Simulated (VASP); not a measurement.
# TaCo3 (Pm-3m) in VASP: a series of runs, part 2 of 2

VASP 6.6.1. The steps go on from the part before.

**3. Single point, PBEsol**

This run uses another cell than the first one, of 10.52 Å³/atom, 1.034 times its volume.

File INCAR:

```
SYSTEM = TaCo3
PREC = Accurate
ENCUT = 520
EDIFF = 1E-7
ISMEAR = 0
SIGMA = 0.1
LREAL = .FALSE.
LASPH = .TRUE.
NELM = 100
ALGO = Normal
ISIF = 2
LWAVE = .FALSE.
LCHARG = .FALSE.
GGA = PS
NBANDS = 27
```

File KPOINTS:

```
regular mesh
0
G
  12 12 12
  0 0 0
```

File POSCAR:

```
TaCo3
1.0
    3.4779410682      0.0000000000      0.0000000000
    0.0000000000      3.4779410682      0.0000000000
    0.0000000000      0.0000000000      3.4779410682
Ta Co
1 3
Direct
    0.0000000000      0.0000000000      0.0000000000
    0.0000000000      0.5000000000      0.5000000000
    0.5000000000      0.0000000000      0.5000000000
    0.5000000000      0.5000000000      0.0000000000
```

Potentials or basis: VASP PAW PBE potentials, release 64 (Ta_pv, Co).

Run with:

```bash
$ cat potpaw_PBE.64/Ta_pv/POTCAR potpaw_PBE.64/Co/POTCAR > POTCAR
$ mpirun -np 1 vasp_std > vasp.out
```

OUTCAR:

```text
SYSTEM = TaCo3
   PREC = Accurate
   ENCUT = 520
   EDIFF = 1E-7
   ISMEAR = 0
   LREAL = .FALSE.
   LASPH = .TRUE.
   NELM = 100
   ISIF = 2
   GGA = PS

 ion  position               nearest neighbor table
   1  0.000  0.000  0.000-   2 2.46   3 2.46   4 2.46   2 2.46   3 2.46   2 2.46   4 2.46   2 2.46
                             3 2.46   4 2.46   3 2.46   4 2.46
   2  0.000  0.500  0.500-   1 2.46   3 2.46   4 2.46   1 2.46   4 2.46   1 2.46   3 2.46   1 2.46
                             3 2.46   4 2.46   4 2.46   3 2.46
   3  0.500  0.000  0.500-   1 2.46   2 2.46   4 2.46   1 2.46   4 2.46   2 2.46   4 2.46   4 2.46
                             1 2.46   2 2.46   1 2.46   2 2.46
   4  0.500  0.500  0.000-   1 2.46   2 2.46   3 2.46   2 2.46   3 2.46   1 2.46   3 2.46   3 2.46
                             1 2.46   2 2.46   2 2.46   1 2.46

  LATTYP: Found a simple cubic cell.
 ALAT       =     3.4779410682

  Lattice vectors:

 A1 = (   3.4779410682,   0.0000000000,   0.0000000000)
 A2 = (   0.0000000000,   3.4779410682,   0.0000000000)
 A3 = (   0.0000000000,   0.0000000000,   3.4779410682)

Analysis of symmetry for initial positions (statically):
=====================================================================
 Subroutine PRICEL returns:
 Original cell was already a primitive cell.

 Routine SETGRP: Setting up the symmetry group for a
 simple cubic supercell.

 Subroutine GETGRP returns: Found 48 space group operations
 (whereof 48 operations were pure point group operations)
 out of a pool of 48 trial point group operations.

The static configuration has the point symmetry O_h .

Analysis of symmetry for dynamics (positions and initial velocities):
=====================================================================
 Subroutine PRICEL returns:
 Original cell was already a primitive cell.

 Routine SETGRP: Setting up the symmetry group for a
 simple cubic supercell.

 Subroutine GETGRP returns: Found 48 space group operations
 (whereof 48 operations were pure point group operations)
 out of a pool of 48 trial point group operations.

The dynamic configuration has the point symmetry O_h .

 Subroutine INISYM returns: Found 48 space group operations
 (whereof 48 operations are pure point group operations),
 and found     1 'primitive' translations

----------------------------------------------------------------------------------------

                                     Primitive cell

  volume of cell :      42.0694

  direct lattice vectors                    reciprocal lattice vectors
     3.477941068  0.000000000  0.000000000     0.287526436  0.000000000  0.000000000
     0.000000000  3.477941068  0.000000000     0.000000000  0.287526436  0.000000000
     0.000000000  0.000000000  3.477941068     0.000000000  0.000000000  0.287526436

  length of vectors
     3.477941068  3.477941068  3.477941068     0.287526436  0.287526436  0.287526436

  position of ions in fractional coordinates (direct lattice)
     0.000000000  0.000000000  0.000000000
     0.000000000  0.500000000  0.500000000
     0.500000000  0.000000000  0.500000000
     0.500000000  0.500000000  0.000000000

  ion indices of the primitive-cell ions
   primitive index   ion index
                 1           1
                 2           2
                 3           3
                 4           4

----------------------------------------------------------------------------------------

 KPOINTS: regular mesh

[... 22 lines left out ...]
 Following reciprocal coordinates:
            Coordinates               Weight
  0.000000  0.000000  0.000000      1.000000
  0.083333  0.000000  0.000000      6.000000
  0.166667  0.000000  0.000000      6.000000
  0.250000  0.000000  0.000000      6.000000
  0.333333  0.000000  0.000000      6.000000
  0.416667  0.000000  0.000000      6.000000
[... 16 lines left out ...]
  0.333333  0.333333  0.000000     12.000000
  0.416667  0.333333  0.000000     24.000000
 [... further k-points ...]
   k-points           NKPTS =     84   k-points in BZ     NKDIM =     84   number of bands    NBANDS=     27
   number of dos      NEDOS =    301   number of ions     NIONS =      4
   total plane-waves  NPLWV =  21952
   dimension x,y,z NGX =    28 NGY =   28 NGZ =   28
   dimension x,y,z NGXF=    56 NGYF=   56 NGZF=   56
   ions per type =               1   3
   NGX,Y,Z   is equivalent  to a cutoff of  13.38, 13.38, 13.38 a.u.
   NGXF,Y,Z  is equivalent  to a cutoff of  26.77, 26.77, 26.77 a.u.
 SYSTEM =  TaCo3
   PREC   = accura    normal or accurate (medium, high low for compatibility)
   ISTART =      0    job   : 0-new  1-cont  2-samecut
   ICHARG =      2    charge: 1-file 2-atom 10-const
   ISPIN  =      1    spin polarized calculation?
   LNONCOLLINEAR =      F non collinear calculations
   LSORBIT =      F    spin-orbit coupling
   LASPH  =      T    aspherical Exc in radial PAW
   ENCUT  =  520.0 eV  38.22 Ry    6.18 a.u.   6.47  6.47  6.47*2*pi/ulx,y,z
   NELM   =    100;   NELMIN=  2; NELMDL= -5     # of ELM steps
   EDIFF  = 0.1E-06   stopping-criterion for ELM
   LREAL  =      F    real-space projection
   EDIFFG = 0.1E-05   stopping-criterion for IOM
   NSW    =      0    number of steps for IOM
   IBRION =     -1    ionic relax: 0-MD 1-quasi-New 2-CG
   NFREE  =      0    steps in history (QN), initial steepest desc. (CG)
   ISIF   =      2    stress and relaxation
   ISYM   =      2    0-nonsym 1-usesym 2-fastsym
   POTIM  = 0.5000    time-step for ionic-motion
   TEBEG  =    0.0;   TEEND  =   0.0 temperature during run
   PSTRESS=    0.0 pullay stress
   NELECT =      38.0000    total number of electrons
   NUPDOWN=      -1.0000    fix difference up-down
   EMIN   =  10.00;   EMAX   =-10.00  energy-range for DOS
   EFERMI =   0.00;   METHOD = LEGACY
   ISMEAR =     0;   SIGMA  =   0.10  broadening in eV -4-tet -1-fermi 0-gaus
   EFERMI_NEDOS =   21; number of points for ismear=-14 and -15
   IALGO  =     38    algorithm
   IMIX   =      4    mixing-type and parameters
     AMIX     =   0.40;   BMIX     =  1.00
     AMIX_MAG =   1.60;   BMIX_MAG =  1.00
  volume/ion in A,a.u.               =      10.52        70.97
  Fermi-wavevector in a.u.,A,eV,Ry     =   1.582512  2.990515 34.073693  2.504346
  Thomas-Fermi vector in A             =   2.682424
   LORBIT       =      0    0 simple, 1 ext, 2 COOP (PROOUT), +10 PAW based schemes
   GGA     = PS    functional components
   LHFCALC =     F    Hartree Fock is set to
   AEXX    =    0.0000 exact exchange contribution
   IVDW    =     0    specifies the selected vdW correction
   LEPSILON=     F    determine dielectric tensor
   LRPA    =     F    only Hartree local field effects (RPA)
 non-spin polarized calculation
 Gauss-broadening in eV      SIGMA  =   0.10
  energy-cutoff  :      520.00
  volume of cell :       42.07
 maximum number of plane-waves:      1149
 NGX is ok and might be reduce to    28
   NGX = 13   NGY = 13   NGZ = 13

 number of electron      37.9999964 magnetization

 Free energy of the ion-electron system (eV)
  ---------------------------------------------------
  ext. energy  EPLUGINS =         0.00000000
  ---------------------------------------------------
  free energy    TOTEN  =       -36.50619554 eV

  energy without entropy =      -36.49212464  energy(sigma->0) =      -36.49916009

 E-fermi :  10.7694     XC(G=0): -14.3524

 val. band max:       10.7613817673   @ k =   0.5000   0.3333   0.1667
 cond. band min:      10.7778091292   @ k =   0.2500   0.2500   0.0000
 fundamental gap:      0.0164273619
 Fermi energy:        10.7693634380

 k-point     1 :       0.0000    0.0000    0.0000
  band No.  band energies     occupation
      1     -23.2157      2.00000
      2     -23.2157      2.00000
      3     -23.2157      2.00000
      4       1.2607      2.00000
      5       4.6619      2.00000
      6       4.6619      2.00000
[... 709 lines left out ...]
     26      17.2221      0.00000
     27      18.6121      0.00000

 [... further k-points ...]
[... 5 lines left out ...]
  --------------------------------------------------------------------------------------
  -------------------------------------------------------------------------------------
  Total        8.2299069      8.2299069      8.2299069     -0.0000000      0.0000000      0.0000000
  in kB      313.4287618    313.4287618    313.4287618     -0.0000000      0.0000000      0.0000000
  external PRESSURE =     313.4287618 kB  Pullay stress =       0.0000000 kB

 VOLUME and BASIS-vectors are now :
 -----------------------------------------------------------------------------
  energy-cutoff  :      520.00
  volume of cell :       42.07
      direct lattice vectors                 reciprocal lattice vectors
     3.477941068  0.000000000  0.000000000     0.287526436  0.000000000  0.000000000
     0.000000000  3.477941068  0.000000000     0.000000000  0.287526436  0.000000000
     0.000000000  0.000000000  3.477941068     0.000000000  0.000000000  0.287526436

 POSITION                                       TOTAL-FORCE (eV/Angst)
 -----------------------------------------------------------------------------------
      0.00000      0.00000      0.00000         0.000000      0.000000      0.000000
      0.00000      1.73897      1.73897         0.000000      0.000000      0.000000
      1.73897      0.00000      1.73897         0.000000      0.000000      0.000000
      1.73897      1.73897      0.00000         0.000000      0.000000      0.000000
 -----------------------------------------------------------------------------------
    total drift:                                0.000000      0.000000      0.000000

  FREE ENERGIE OF THE ION-ELECTRON SYSTEM (eV)
  ---------------------------------------------------
  free  energy   TOTEN  =       -36.5061955441 eV

  energy  without entropy=      -36.4921246421  energy(sigma->0) =      -36.49916009
```

OSZICAR:

```text
N       E                     dE             d eps       ncg     rms          rms(c)
DAV:   1     0.287867104749E+03    0.28787E+03   -0.17834E+04  4536   0.184E+03
DAV:   2    -0.225775143203E+02   -0.31044E+03   -0.29832E+03  4548   0.397E+02
DAV:   3    -0.410015453745E+02   -0.18424E+02   -0.17461E+02  4953   0.116E+02
DAV:   4    -0.415643445941E+02   -0.56280E+00   -0.55745E+00  4798   0.200E+01
DAV:   5    -0.415817233230E+02   -0.17379E-01   -0.17373E-01  5718   0.316E+00    0.316E+01
DAV:   6    -0.440761576883E+02   -0.24944E+01   -0.54342E+01  5261   0.110E+02    0.227E+01
DAV:   7    -0.369742230074E+02    0.71019E+01   -0.42436E+01  5574   0.705E+01    0.110E+01
DAV:   8    -0.365312578248E+02    0.44297E+00   -0.16785E+00  5475   0.148E+01    0.165E+00
DAV:   9    -0.365097530937E+02    0.21505E-01   -0.58165E-02  6549   0.226E+00    0.783E-01
DAV:  10    -0.365065536321E+02    0.31995E-02   -0.34942E-03  4827   0.476E-01    0.312E-01
DAV:  11    -0.365061923480E+02    0.36128E-03   -0.45869E-04  6197   0.186E-01    0.763E-02
DAV:  12    -0.365061969408E+02   -0.45928E-05   -0.30342E-05  5009   0.631E-02    0.106E-02
DAV:  13    -0.365061954078E+02    0.15330E-05   -0.38152E-06  5281   0.149E-02    0.647E-03
DAV:  14    -0.365061956169E+02   -0.20909E-06   -0.62921E-07  4793   0.827E-03    0.183E-03
DAV:  15    -0.365061955441E+02    0.72802E-07   -0.48682E-08  2356   0.224E-03
   1 F= -.36506196E+02 E0= -.36499160E+02  d E =-.140709E-01
```

It took 50 s on 1 thread of Intel Xeon Platinum 8488C (Sapphire Rapids), shared host; peak memory 0.22 GiB.

Results:

* Free energy: -36.5062 eV
* Pressure: 31.3 GPa
* Band gap on the k mesh: none (metal or under the smearing width)

Caveat: the pressure on the cell as given is tens of GPa; the PAW data sets were made with another functional, which shifts forces and pressure a little. Spin-orbit coupling is left out, which matters for the levels of Ta.

**4. Single point, PBEsol**

This run uses another cell than the first one, of 12.71 Å³/atom, 1.250 times its volume.

File INCAR:

```
SYSTEM = TaCo3
PREC = Accurate ; ENCUT = 520
EDIFF = 1E-6 ; ISMEAR = 0
SIGMA = 0.1 ; LREAL = .FALSE.
LASPH = .TRUE. ; NELM = 100
ALGO = Normal ; ISIF = 2
LWAVE = .FALSE. ; LCHARG = .FALSE.
GGA = PS ; NBANDS = 27
```

File KPOINTS:

```
Automatic mesh
0
G
  12 12 12
  0 0 0
```

File POSCAR:

```
TaCo3
1.0
    3.7048672373      0.0000000000      0.0000000000
    0.0000000000      3.7048672373      0.0000000000
    0.0000000000      0.0000000000      3.7048672373
Ta Co
1 3
Direct
    0.0000000000      0.0000000000      0.0000000000
    0.0000000000      0.5000000000      0.5000000000
    0.5000000000      0.0000000000      0.5000000000
    0.5000000000      0.5000000000      0.0000000000
```

Run with:

```bash
$ cat potpaw_PBE.64/Ta_pv/POTCAR potpaw_PBE.64/Co/POTCAR > POTCAR
$ mpirun -np 1 vasp_std > vasp.out
```

Wall time 51 s (1 thread of Intel Xeon Platinum 8488C (Sapphire Rapids), shared host); peak memory 0.23 GiB.

The run converged. Its results:

```
Free energy            : -36.5378 eV
Pressure               : -21.2 GPa
Band gap on the k mesh : none (metal or under the smearing width)
```

Levels at points of the mesh, in eV from the Fermi level:
| k point | band 17 | band 18 | band 19 | band 20 | band 21 | band 22 |
| --- | --- | --- | --- | --- | --- | --- |
| (0.00, 0.00, 0.00) | 0.46 | 0.46 | 0.46 | 2.42 | 2.42 | 2.89 |
| (0.50, 0.00, 0.00) | -0.69 | -0.65 | -0.05 | 0.46 | 0.81 | 0.81 |
| (0.50, 0.50, 0.00) | -0.80 | -0.80 | -0.60 | -0.43 | 1.49 | 1.49 |
| (0.50, 0.50, 0.50) | 0.25 | 0.25 | 0.25 | 0.61 | 0.61 | 0.61 |

Caveat: so large a pressure means that the cell lies far from this level's equilibrium, or that cutoff or potentials fall short; the potentials were made for another functional, which shifts forces and pressure.

**5. The runs side by side**

| cell | gap on the mesh (eV) | pressure (GPa) |
| --- | --- | --- |
| Pm-3m, 10.17 Å³/atom | none | 45.9 |
| Pm-3m, 10.52 Å³/atom | none | 31.3 |
| Pm-3m, 12.71 Å³/atom | none | -21.2 |

Alike in all rows: task single point; level PBEsol; potentials or basis VASP PAW PBE potentials, release 64 (Ta_pv, Co); no spin polarisation; k mesh 12 × 12 × 12; cutoff (eV) 520; smearing gaussian 0.1 eV.

Every run on the cell as given and a fine mesh finds a metal.

Caveats: the pressure on the cell as given is tens of GPa (some runs); the PAW data sets were made with another functional, which shifts forces and pressure a little (some runs); so large a pressure means that the cell lies far from this level's equilibrium, or that cutoff or potentials fall short (some runs); the potentials were made for another functional, which shifts forces and pressure (some runs).

Total energies depend on the potentials used, so only differences within one code and one set of settings carry meaning.
